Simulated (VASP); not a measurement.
# Ti2Ga (P6_3/mmc) in VASP: further runs

Ti2Ga is run at these levels: r2SCAN; tasks: single point.

Program: VASP 6.6.1. These are calculated values, not measurements. Logs are shortened: lines on timing, memory, paths and dates and some standing lists are left out, and cuts for length are marked.

### Step 1. The cell of the first run

It takes space group P6_3/mmc (No. 194, hexagonal). Conventional cell: a = 4.446 Å, b = 4.446 Å, c = 5.378 Å, α = 90.00°, β = 90.00°, γ = 120.00°. Within 3.4 Å of Ti (site symmetry -6m2) lie 5 Ga at 2.57 to 2.69 Å and 6 Ti at 2.90 Å. Within 3.5 Å of Ti (site symmetry -3m) lie 8 Ti at 2.69 to 2.90 Å and 6 Ga at 2.90 Å. Ga (site symmetry -6m2) has 11 Ti at 2.57 to 2.90 Å within 3.4 Å.

### Step 2. Single point, r2SCAN

Contents of POSCAR:

```
Ti2Ga
1.0
    4.4460957143      0.0000000029      0.0000000000
   -2.2230478597      3.8504318348      0.0000000000
    0.0000000000      0.0000000000      5.3782743600
Ti Ga
4 2
Direct
    0.3333333333      0.6666666667      0.7500000000
    0.6666666667      0.3333333333      0.2500000000
    0.0000000000      0.0000000000      0.0000000000
    0.0000000000      0.0000000000      0.5000000000
    0.3333333333      0.6666666667      0.2500000000
    0.6666666667      0.3333333333      0.7500000000
```

Contents of INCAR.step1:

```
PREC = Accurate
ENCUT = 550
ISMEAR = -1
SIGMA = 0.1
LREAL = F
LASPH = T
NELM = 120
NBANDS = 46
GGA = PE
ALGO = Normal
EDIFF = 1E-5
LWAVE = T
LCHARG = F
GGA_COMPAT = F
```

Contents of INCAR.step2:

```
PREC = Accurate
ENCUT = 550
EDIFF = 1E-6
ISMEAR = -1
SIGMA = 0.1
LREAL = F
LASPH = T
NELM = 120
ALGO = Normal
ISIF = 2
LWAVE = F
LCHARG = F
METAGGA = R2SCAN
LMIXTAU = T
NBANDS = 46
ISTART = 1
GGA_COMPAT = F
```

Contents of KPOINTS:

```
Automatic mesh
0
Gamma
  9 9 6
```

Potentials or basis: VASP PAW PBE potentials, release 64 (Ti_sv, Ga_d).

Started as:

```console
$ cat potpaw_PBE.64/Ti_sv/POTCAR potpaw_PBE.64/Ga_d/POTCAR > POTCAR
$ cp INCAR.step1 INCAR
$ mpirun -np 1 vasp_std > vasp.out
$ cp INCAR.step2 INCAR
$ mpirun -np 1 vasp_std > vasp.out
```

OUTCAR:

```text
PREC = Accurate
   ENCUT = 550
   EDIFF = 1E-6
   ISMEAR = -1
   LREAL = F
   LASPH = T
   NELM = 120
   ISIF = 2
   METAGGA = R2SCAN
   ISTART = 1

 ion  position               nearest neighbor table
   1  0.333  0.667  0.750-   6 2.57   6 2.57   6 2.57   5 2.69   5 2.69   3 2.90   4 2.90   4 2.90
                             3 2.90   4 2.90   3 2.90
   2  0.667  0.333  0.250-   5 2.57   5 2.57   5 2.57   6 2.69   6 2.69   3 2.90   4 2.90   3 2.90
                             4 2.90   3 2.90   4 2.90
   3  0.000  0.000  0.000-   4 2.69   4 2.69   1 2.90   5 2.90   6 2.90   2 2.90   2 2.90   6 2.90
                             1 2.90   5 2.90   2 2.90   6 2.90   1 2.90   5 2.90
   4  0.000  0.000  0.500-   3 2.69   3 2.69   1 2.90   5 2.90   6 2.90   2 2.90   2 2.90   6 2.90
                             1 2.90   5 2.90   2 2.90   6 2.90   1 2.90   5 2.90
   5  0.333  0.667  0.250-   2 2.57   2 2.57   2 2.57   1 2.69   1 2.69   3 2.90   4 2.90   4 2.90
                             3 2.90   4 2.90   3 2.90
   6  0.667  0.333  0.750-   1 2.57   1 2.57   1 2.57   2 2.69   2 2.69   3 2.90   4 2.90   3 2.90
                             4 2.90   3 2.90   4 2.90

  LATTYP: Found a hexagonal cell.
 ALAT       =     4.4460957143
 C/A-ratio  =     1.2096622983

  Lattice vectors:

 A1 = (   4.4460957143,   0.0000000029,   0.0000000000)
 A2 = (  -2.2230478597,   3.8504318348,   0.0000000000)
 A3 = (   0.0000000000,   0.0000000000,   5.3782743600)

Analysis of symmetry for initial positions (statically):
=====================================================================
 Subroutine PRICEL returns:
 Original cell was already a primitive cell.

 Routine SETGRP: Setting up the symmetry group for a
 hexagonal supercell.

 Subroutine GETGRP returns: Found 24 space group operations
 (whereof 12 operations were pure point group operations)
 out of a pool of 24 trial point group operations.

The static configuration has the point symmetry D_3d.
 The point group associated with its full space group is D_6h.

Analysis of symmetry for dynamics (positions and initial velocities):
=====================================================================
 Subroutine PRICEL returns:
 Original cell was already a primitive cell.

 Routine SETGRP: Setting up the symmetry group for a
 hexagonal supercell.

 Subroutine GETGRP returns: Found 24 space group operations
 (whereof 12 operations were pure point group operations)
 out of a pool of 24 trial point group operations.

The dynamic configuration has the point symmetry D_3d.
 The point group associated with its full space group is D_6h.

 Subroutine INISYM returns: Found 24 space group operations
 (whereof 12 operations are pure point group operations),
 and found     1 'primitive' translations

----------------------------------------------------------------------------------------

                                     Primitive cell

  volume of cell :      92.0728

  direct lattice vectors                    reciprocal lattice vectors
     4.446095714  0.000000003  0.000000000     0.224916435  0.129855565  0.000000000
    -2.223047860  3.850431835  0.000000000    -0.000000000  0.259711129  0.000000000
     0.000000000  0.000000000  5.378274360     0.000000000  0.000000000  0.185933244

  length of vectors
     4.446095714  4.446095714  5.378274360     0.259711129  0.259711129  0.185933244

  position of ions in fractional coordinates (direct lattice)
     0.333333333  0.666666667  0.750000000
     0.666666667  0.333333333  0.250000000
     0.000000000  0.000000000  0.000000000
     0.000000000  0.000000000  0.500000000
     0.333333333  0.666666667  0.250000000
     0.666666667  0.333333333  0.750000000

  ion indices of the primitive-cell ions
   primitive index   ion index
                 1           1
                 2           2
                 3           3
                 4           4
                 5           5
                 6           6

----------------------------------------------------------------------------------------

 KPOINTS: Automatic mesh

Automatic generation of k-mesh.
 Grid dimensions read from file:
 generate k-points for:    9    9    6

 Generating k-lattice:

  Cartesian coordinates                     Fractional coordinates (reciprocal lattice)
     0.024990715  0.014428396  0.000000000     0.111111111  0.000000000  0.000000000
    -0.000000000  0.028856792  0.000000000     0.000000000  0.111111111  0.000000000
     0.000000000  0.000000000  0.030988874     0.000000000  0.000000000  0.166666667

  Length of vectors
     0.028856792  0.028856792  0.030988874

  Shift w.r.t. Gamma in fractional coordinates (k-lattice)
     0.000000000  0.000000000  0.000000000

 Subroutine IBZKPT returns following result:
 ===========================================

 Found     48 irreducible k-points:

 Following reciprocal coordinates:
            Coordinates               Weight
  0.000000  0.000000  0.000000      1.000000
  0.111111 -0.000000  0.000000      6.000000
  0.222222 -0.000000  0.000000      6.000000
  0.333333  0.000000  0.000000      6.000000
  0.444444 -0.000000  0.000000      6.000000
  0.111111  0.111111  0.000000      6.000000
[... 16 lines left out ...]
  0.333333  0.222222  0.166667     24.000000
  0.333333  0.333333  0.166667      4.000000
 [... further k-points ...]
   k-points           NKPTS =     48   k-points in BZ     NKDIM =     48   number of bands    NBANDS=     46
   number of dos      NEDOS =    301   number of ions     NIONS =      6
   total plane-waves  NPLWV =  54432
   dimension x,y,z NGX =    36 NGY =   36 NGZ =   42
   dimension x,y,z NGXF=    72 NGYF=   72 NGZF=   84
   ions per type =               4   2
   NGX,Y,Z   is equivalent  to a cutoff of  13.46, 13.46, 12.98 a.u.
   NGXF,Y,Z  is equivalent  to a cutoff of  26.92, 26.92, 25.96 a.u.
 SYSTEM =  unknown system
   PREC   = accura    normal or accurate (medium, high low for compatibility)
   ISTART =      1    job   : 0-new  1-cont  2-samecut
   ICHARG =      0    charge: 1-file 2-atom 10-const
   ISPIN  =      1    spin polarized calculation?
   LNONCOLLINEAR =      F non collinear calculations
   LSORBIT =      F    spin-orbit coupling
   LASPH  =      T    aspherical Exc in radial PAW
   ENCUT  =  550.0 eV  40.42 Ry    6.36 a.u.   8.50  8.50 10.28*2*pi/ulx,y,z
   NELM   =    120;   NELMIN=  2; NELMDL=  0     # of ELM steps
   EDIFF  = 0.1E-05   stopping-criterion for ELM
   LREAL  =      F    real-space projection
   EDIFFG = 0.1E-04   stopping-criterion for IOM
   NSW    =      0    number of steps for IOM
   IBRION =     -1    ionic relax: 0-MD 1-quasi-New 2-CG
   NFREE  =      0    steps in history (QN), initial steepest desc. (CG)
   ISIF   =      2    stress and relaxation
   ISYM   =      2    0-nonsym 1-usesym 2-fastsym
   POTIM  = 0.5000    time-step for ionic-motion
   TEBEG  =    0.0;   TEEND  =   0.0 temperature during run
   PSTRESS=    0.0 pullay stress
   NELECT =      74.0000    total number of electrons
   NUPDOWN=      -1.0000    fix difference up-down
   EMIN   =  10.00;   EMAX   =-10.00  energy-range for DOS
   EFERMI =   0.00;   METHOD = LEGACY
   ISMEAR =    -1;   SIGMA  =   0.10  broadening in eV -4-tet -1-fermi 0-gaus
   EFERMI_NEDOS =   21; number of points for ismear=-14 and -15
   IALGO  =     38    algorithm
   IMIX   =      4    mixing-type and parameters
     AMIX     =   0.40;   BMIX     =  1.00
     AMIX_MAG =   1.60;   BMIX_MAG =  1.00
  volume/ion in A,a.u.               =      15.35       103.56
  Fermi-wavevector in a.u.,A,eV,Ry     =   1.522095  2.876342 31.521600  2.316772
  Thomas-Fermi vector in A             =   2.630721
   LORBIT       =      0    0 simple, 1 ext, 2 COOP (PROOUT), +10 PAW based schemes
   METAGGA = R2SCAN    functional components
   LHFCALC =     F    Hartree Fock is set to
   AEXX    =    0.0000 exact exchange contribution
   IVDW    =     0    specifies the selected vdW correction
   LEPSILON=     F    determine dielectric tensor
   LRPA    =     F    only Hartree local field effects (RPA)
 non-spin polarized calculation
  energy-cutoff  :      550.00
  volume of cell :       92.07
 maximum number of plane-waves:      2727
 NGX is ok and might be reduce to    36
   NGX = 17   NGY = 17   NGZ = 21

 number of electron      74.0000050 magnetization

 Free energy of the ion-electron system (eV)
  ---------------------------------------------------
  ext. energy  EPLUGINS =         0.00000000
  ---------------------------------------------------
  free energy    TOTEN  =       -77.47960106 eV

  energy without entropy =      -77.28913734  energy(sigma->0) =      -77.38436920

 E-fermi :   8.6578     XC(G=0): -13.1758

 val. band max:        8.6564503217   @ k =   0.3333   0.3333   0.1667
 cond. band min:       8.6856243842   @ k =   0.3333   0.3333   0.5000
 fundamental gap:      0.0291740625
 Fermi energy:         8.6577875403

 k-point     1 :       0.0000    0.0000    0.0000
  band No.  band energies     occupation
      1     -50.2805      2.00000
      2     -50.2434      2.00000
      3     -50.1012      2.00000
      4     -50.0307      2.00000
      5     -25.7199      2.00000
      6     -25.6092      2.00000
[... 38 lines left out ...]
     45      11.6042      0.00000
     46      11.6042      0.00000

 k-point     2 :       0.1111   -0.0000    0.0000
  band No.  band energies     occupation
      1     -50.2777      2.00000
      2     -50.2435      2.00000
      3     -50.1039      2.00000
      4     -50.0307      2.00000
      5     -25.7356      2.00000
      6     -25.6179      2.00000
[... 38 lines left out ...]
     45      11.6021      0.00000
     46      11.7091      0.00000

 k-point     3 :       0.2222   -0.0000    0.0000
  band No.  band energies     occupation
      1     -50.2699      2.00000
      2     -50.2438      2.00000
      3     -50.1112      2.00000
      4     -50.0306      2.00000
      5     -25.7694      2.00000
      6     -25.6372      2.00000
[... 38 lines left out ...]
     45      11.5602      0.00000
     46      11.6847      0.00000

 k-point     4 :       0.3333    0.0000    0.0000
  band No.  band energies     occupation
      1     -50.2599      2.00000
      2     -50.2446      2.00000
      3     -50.1203      2.00000
      4     -50.0305      2.00000
      5     -25.8006      2.00000
      6     -25.6562      2.00000
[... 920 lines left out ...]
     45      11.3549      0.00000
     46      11.4415      0.00000

 k-point    23 :       0.3333    0.2222    0.1667
  band No.  band energies     occupation
      1     -50.2483      2.00000
      2     -50.2458      2.00000
      3     -50.1239      2.00000
      4     -50.0372      2.00000
      5     -25.7788      2.00000
      6     -25.6590      2.00000
[... 38 lines left out ...]
     45      10.9715      0.00000
     46      11.3143      0.00000

 k-point    24 :       0.3333    0.3333    0.1667
  band No.  band energies     occupation
      1     -50.2461      2.00000
      2     -50.2461      2.00000
      3     -50.1257      2.00000
      4     -50.0373      2.00000
      5     -25.7797      2.00000
      6     -25.6466      2.00000
[... 38 lines left out ...]
     45      10.9343      0.00000
     46      11.2673      0.00000

 [... further k-points ...]

------------------------ aborting loop because EDIFF is reached ----------------------------------------

  FORCE on cell =-STRESS in cart. coord.  units (eV):
  Direction    XX          YY          ZZ          XY          YZ          ZX
  --------------------------------------------------------------------------------------
  -------------------------------------------------------------------------------------
  Total        3.6275296      3.6275296      3.2398944     -0.0000000      0.0000000      0.0000000
  in kB       63.1233951     63.1233951     56.3780742     -0.0000000      0.0000000      0.0000000
  external PRESSURE =      60.8749548 kB  Pullay stress =       0.0000000 kB

 VOLUME and BASIS-vectors are now :
 -----------------------------------------------------------------------------
  energy-cutoff  :      550.00
  volume of cell :       92.07
      direct lattice vectors                 reciprocal lattice vectors
     4.446095714  0.000000003  0.000000000     0.224916435  0.129855565  0.000000000
    -2.223047860  3.850431835  0.000000000    -0.000000000  0.259711129  0.000000000
     0.000000000  0.000000000  5.378274360     0.000000000  0.000000000  0.185933244

 POSITION                                       TOTAL-FORCE (eV/Angst)
 -----------------------------------------------------------------------------------
     -0.00000      2.56695      4.03371         0.000000     -0.000000      0.000000
      2.22305      1.28348      1.34457        -0.000000      0.000000      0.000000
      0.00000      0.00000      0.00000        -0.000000     -0.000000      0.000000
      0.00000      0.00000      2.68914        -0.000000     -0.000000      0.000000
     -0.00000      2.56695      1.34457        -0.000000     -0.000000      0.000000
      2.22305      1.28348      4.03371         0.000000      0.000000     -0.000000
 -----------------------------------------------------------------------------------
    total drift:                               -0.000000     -0.000000     -0.000000

  FREE ENERGIE OF THE ION-ELECTRON SYSTEM (eV)
  ---------------------------------------------------
  free  energy   TOTEN  =       -77.4796010616 eV

  energy  without entropy=      -77.2891373353  energy(sigma->0) =      -77.38436920
```

It took 19 min on 1 thread of Oxide Virtual Turin-like, shared host; peak memory 0.31 GiB.

Results:

```yaml
Free_energy: -77.4796 eV
Pressure: 6.1 GPa
Band_gap_on_the_k_mesh: zero (bands 37 and 38 overlap by 0.93 eV)
```

Caveat: the cell stands under pressure; the PAW data sets were made with another functional, which shifts forces and pressure a little.

### Step 3. Single point, r2SCAN

This run uses another cell than the first one, of 15.67 Å³/atom.

POSCAR, as its differences from that of step 2:

```diff
@@ -2,5 +2,5 @@
 1.0
-    4.4460957143      0.0000000029      0.0000000000
-   -2.2230478597      3.8504318348      0.0000000000
-    0.0000000000      0.0000000000      5.3782743600
+    4.4767594125      0.0000000029      0.0000000000
+   -2.2383797087      3.8769873764      0.0000000000
+    0.0000000000      0.0000000000      5.4153670800
 Ti Ga
```

Contents of INCAR.step1:

```
  PREC = Accurate
  ENCUT = 550
  ISMEAR = -1
  SIGMA = 0.1
  LREAL = F
  LASPH = T
  NELM = 120
  NBANDS = 46
  GGA = PE
  ALGO = Normal
  EDIFF = 1E-5
  LWAVE = T
  LCHARG = F
  GGA_COMPAT = F
```

Contents of INCAR.step2:

```
  PREC = Accurate
  ENCUT = 550
  EDIFF = 1E-6
  ISMEAR = -1
  SIGMA = 0.1
  LREAL = F
  LASPH = T
  NELM = 120
  ALGO = Normal
  ISIF = 2
  LWAVE = F
  LCHARG = F
  METAGGA = R2SCAN
  LMIXTAU = T
  NBANDS = 46
  ISTART = 1
  GGA_COMPAT = F
```

Contents of KPOINTS:

```
regular mesh
0
Gamma
  9 9 6
```

Potentials or basis: VASP PAW PBE potentials, release 64 (Ti_sv, Ga_d).

Started as:

```console
$ cat potpaw_PBE.64/Ti_sv/POTCAR potpaw_PBE.64/Ga_d/POTCAR > POTCAR
$ cp INCAR.step1 INCAR
$ mpirun -np 1 vasp_std > vasp.out
$ cp INCAR.step2 INCAR
$ mpirun -np 1 vasp_std > vasp.out
```

Wall time 19 min (1 thread of Oxide Virtual Turin-like, shared host); peak memory 0.32 GiB.

The run converged. Its results:

* Free energy: -77.5349 eV
* Pressure: 3.1 GPa
* Band gap on the k mesh: zero (bands 37 and 38 overlap by 0.92 eV)

Stress tensor (GPa, compression positive):
```
3.15 0.00 0.00
0.00 3.15 0.00
0.00 0.00 2.84
```

Levels at points of the mesh, in eV from the Fermi level:
| k point | band 36 | band 37 | band 38 | band 39 | band 40 | band 41 |
| --- | --- | --- | --- | --- | --- | --- |
| (0.00, 0.00, 0.00) | -0.91 | -0.70 | -0.70 | 1.64 | 1.64 | 1.96 |
| (0.00, 0.00, 0.50) | -0.46 | -0.46 | -0.46 | 1.47 | 1.47 | 2.56 |

Caveat: the cell stands under pressure; the PAW data sets were made with another functional, which shifts forces and pressure a little.

(Continued in part 2 of 2.)

The gap in the log of VASP goes by the Fermi energy; the results here count the filled bands.